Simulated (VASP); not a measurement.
**Shielding tensors and field gradients of CaO (Lime)**

Aim: NMR shielding tensors and field gradients of CaO (Lime). The cell is of the rock-salt type, one of the forms listed for this formula. The start is a cell from a database of measured crystal structures.

Program: VASP 6.6.1. Level of theory: PBE; plane waves and PAW (Ca_sv, O), in the first sound run; inputs show where later runs differ. Results are calculated unless marked as measured.

## Step 1: The starting structure

The structure is cubic, space group Fm-3m (No. 225). The conventional cell has a = 4.813 Å, b = 4.813 Å, c = 4.813 Å, α = 90.00°, β = 90.00°, γ = 90.00°. Nearest to Ca lie 6 O at 2.41 Å. Nearest to O lie 6 Ca at 2.41 Å. Farther neighbours and most contacts between anions are not listed.

Structure file:

```cif
data_structure
_symmetry_space_group_name_H-M 'Fm-3m'
_symmetry_Int_Tables_number 225
_cell_length_a 4.8130
_cell_length_b 4.8130
_cell_length_c 4.8130
_cell_angle_alpha 90.000
_cell_angle_beta 90.000
_cell_angle_gamma 90.000
_cell_volume 111.49
loop_
_atom_site_label
_atom_site_type_symbol
_atom_site_symmetry_multiplicity
_atom_site_Wyckoff_symbol
_atom_site_fract_x
_atom_site_fract_y
_atom_site_fract_z
_atom_site_occupancy
Ca1 Ca 4 a 0.00000 0.00000 0.00000 1
O1 O 4 b 0.50000 0.00000 0.00000 1
```

## Step 2: Ground state

Linear response needs an insulator, so the gap is checked first.

Contents of INCAR:

```
SYSTEM = CaO
PREC = Accurate
ENCUT = 520
EDIFF = 1E-07
NELM = 100
ISMEAR = 0
SIGMA = 0.01
LREAL = .FALSE.
ALGO = Normal
GGA = PE
NBANDS = 14
LORBIT = 11
LWAVE = .FALSE.
LCHARG = .FALSE.
KPAR = 2
```

Contents of POSCAR:

```
CaO
1.0
    0.0000000000      2.4065000000      2.4065000000
    2.4065000000      0.0000000000      2.4065000000
    2.4065000000      2.4065000000      0.0000000000
Ca O
1 1
Direct
    0.0000000000      0.0000000000      0.0000000000
    0.5000000000      0.5000000000      0.5000000000
```

Contents of KPOINTS:

```
Automatic mesh
0
Gamma
7 7 7
0 0 0
```

Potentials, in the order of the species: Ca_sv and O (PBE family, release 64).

Launch:

```
$ mpirun -np 2 vasp_std
```

The log of the run:

```text
[banner, memory and clock lines left out]
running    2 mpi-ranks, on    1 nodes
 distrk:  each k-point on    1 cores,    2 groups
 distr:  one band on    1 cores,    1 groups

 POSCAR found type information on POSCAR CaO
 POSCAR found :  2 types and       2 ions
 LDA part: xc-table for (Slater+PW92), standard interpolation
 POSCAR, INCAR and KPOINTS ok, starting setup
 FFT: planning ... GRIDC
 FFT: planning ... GRID_SOFT
 FFT: planning ... GRID
 WAVECAR not read
 entering main loop
       N       E                     dE             d eps       ncg     rms          rms(c)
DAV:   1     0.128221648603E+03    0.12822E+03   -0.83571E+03   560   0.117E+03
DAV:   2    -0.880444442294E+01   -0.13703E+03   -0.12841E+03   730   0.305E+02
DAV:   3    -0.143382543672E+02   -0.55338E+01   -0.55019E+01   598   0.642E+01
DAV:   4    -0.145131637504E+02   -0.17491E+00   -0.17472E+00   880   0.943E+00
DAV:   5    -0.145141993992E+02   -0.10356E-02   -0.10356E-02   598   0.847E-01    0.857E+00
DAV:   6    -0.128636819154E+02    0.16505E+01   -0.58563E+00   584   0.236E+01    0.363E+00
DAV:   7    -0.128047780815E+02    0.58904E-01   -0.54498E-01   684   0.734E+00    0.178E+00
DAV:   8    -0.128026106084E+02    0.21675E-02   -0.74302E-02   640   0.295E+00    0.337E-01
DAV:   9    -0.128019326873E+02    0.67792E-03   -0.80036E-03   712   0.658E-01    0.121E-01
DAV:  10    -0.128027030822E+02   -0.77039E-03   -0.11598E-03   592   0.366E-01    0.641E-02
DAV:  11    -0.128026438659E+02    0.59216E-04   -0.13489E-04   786   0.134E-01    0.694E-03
DAV:  12    -0.128026446440E+02   -0.77819E-06   -0.13710E-05   582   0.332E-02    0.577E-03
DAV:  13    -0.128026441073E+02    0.53673E-06   -0.18590E-06   776   0.126E-02    0.634E-04
DAV:  14    -0.128026441427E+02   -0.35392E-07   -0.76872E-08   398   0.305E-03
   1 F= -.12802644E+02 E0= -.12802644E+02  d E =-.652772E-62
```

It took 4.4 s on 2 MPI ranks of Intel Xeon 6975P-C (Granite Rapids), shared host; peak memory 0.29 GiB; 7.6 s of CPU time.

Lines that name or quote the potential files are left out of all logs, and their timing lines are given in words.

OUTCAR, selected parts (step 2):

```text
ion  position               nearest neighbor table
   1  0.000  0.000  0.000-   2 2.41   2 2.41   2 2.41   2 2.41   2 2.41   2 2.41
   2  0.500  0.500  0.500-   1 2.41   1 2.41   1 2.41   1 2.41   1 2.41   1 2.41

  LATTYP: Found a face centered cubic cell.
 ALAT       =     4.8130000000

 Subroutine GETGRP returns: Found 48 space group operations
 (whereof 48 operations were pure point group operations)

The static configuration has the point symmetry O_h .

 Found     20 irreducible k-points:

   k-points           NKPTS =     20   k-points in BZ     NKDIM =     20   number of bands    NBANDS=     14

   dimension x,y,z NGX =    28 NGY =   28 NGZ =   28
   dimension x,y,z NGXF=    56 NGYF=   56 NGZF=   56

   ENCUT  =  520.0 eV  38.22 Ry    6.18 a.u.   6.33  6.33  6.33*2*pi/ulx,y,z

   NELECT =      16.0000    total number of electrons

 k-points in reciprocal lattice and weights: Automatic mesh
   0.00000000  0.00000000  0.00000000       0.003
   0.14285714  0.00000000  0.00000000       0.023
   0.28571429  0.00000000  0.00000000       0.023
   0.42857143  0.00000000  0.00000000       0.023
   0.14285714  0.14285714  0.00000000       0.017
   0.28571429  0.14285714  0.00000000       0.070
   0.42857143  0.14285714  0.00000000       0.070
  -0.42857143  0.14285714  0.00000000       0.070
  -0.28571429  0.14285714  0.00000000       0.070
[...]
-0.42857143  0.42857143  0.14285714       0.070
  -0.28571429  0.42857143  0.14285714       0.070

 average (electrostatic) potential at core
       1 -44.0284       2 -70.2291

 E-fermi :   2.4417

 k-point     1 :       0.0000    0.0000    0.0000
  band No.  band energies     occupation
    ...
      4     -16.0940      2.00000
      5     -13.1982      2.00000
      6       2.3263      2.00000
      7       2.3263      2.00000
      8       2.3263      2.00000
      9       7.0060      0.00000
     10       8.5411      0.00000
     11       8.5411      0.00000
     12       8.5411      0.00000
     13      10.0395      0.00000
    ...

 k-point     2 :       0.1429    0.0000    0.0000
  band No.  band energies     occupation
    ...
      4     -16.1041      2.00000
      5     -12.9229      2.00000
      6       1.6585      2.00000
      7       2.0604      2.00000
      8       2.0604      2.00000
      9       7.8656      0.00000
     10       8.5031      0.00000
     11       8.8811      0.00000
     12       8.8811      0.00000
     13      10.5078      0.00000
    ...

 k-point     3 :       0.2857    0.0000    0.0000
  band No.  band energies     occupation
    ...
      4     -16.1268      2.00000
      5     -12.4136      2.00000
      6       0.5301      2.00000
      7       1.5417      2.00000
      8       1.5417      2.00000
      9       8.6730      0.00000
     10       9.5475      0.00000
     11       9.7303      0.00000
     12       9.7303      0.00000
     13      11.5684      0.00000
    ...

  Total        0.3109794      0.3109794      0.3109794      0.0000000      0.0000000      0.0000000
  in kB       17.8753545     17.8753545     17.8753545      0.0000000      0.0000000      0.0000000
  external PRESSURE =      17.8753545 kB  Pullay stress =       0.0000000 kB

  energy-cutoff  :      520.00
  volume of cell :       27.87
      direct lattice vectors                 reciprocal lattice vectors
     0.000000000  2.406500000  2.406500000    -0.207770621  0.207770621  0.207770621
     2.406500000  0.000000000  2.406500000     0.207770621 -0.207770621  0.207770621
     2.406500000  2.406500000  0.000000000     0.207770621  0.207770621 -0.207770621

 POSITION                                       TOTAL-FORCE (eV/Angst)
 -----------------------------------------------------------------------------------
      0.00000      0.00000      0.00000         0.000000      0.000000      0.000000
      2.40650      2.40650      2.40650         0.000000     -0.000000     -0.000000
 -----------------------------------------------------------------------------------
    total drift:                                0.000000      0.000000      0.000000

  FREE ENERGIE OF THE ION-ELECTRON SYSTEM (eV)
  ---------------------------------------------------
  free  energy   TOTEN  =       -12.8026441427 eV

  energy  without entropy=      -12.8026441427  energy(sigma->0) =      -12.80264414

 total charge
# of ion       s       p       d       tot
------------------------------------------
    1        2.041   5.881   0.299   8.220
    2        1.550   3.451   0.000   5.001
--------------------------------------------------
tot          3.590   9.332   0.299  13.221

[... 3 further parts left out ...]
```

The gap is read on the k-mesh alone, so it is an upper bound where the band edges lie off the mesh.

This step gave:

| Item | Value |
| --- | --- |
| free energy (TOTEN) | -12.80 eV |
| Fermi energy | 2.442 eV |
| pressure | 1.788 GPa |
| gap on the k-mesh | 3.729 eV |
| least direct gap on the k-mesh | 4.105 eV |

The cell has a gap of 3.73 eV on this mesh.

(Continued in part 2 of 3.)

[Lines on the potential files, build, host, timing and source positions are cut from VASP's logs without a mark.]

[Logs are printed without paths, hosts, clocks, repeated set-up lines and the standing remarks that a program may print on its own settings, such as how far it seeks lower states.]

[Hosts, paths, dates, database ids (printed as entryN), source tags and the programs' standing remarks are cut or masked in the printed files.]
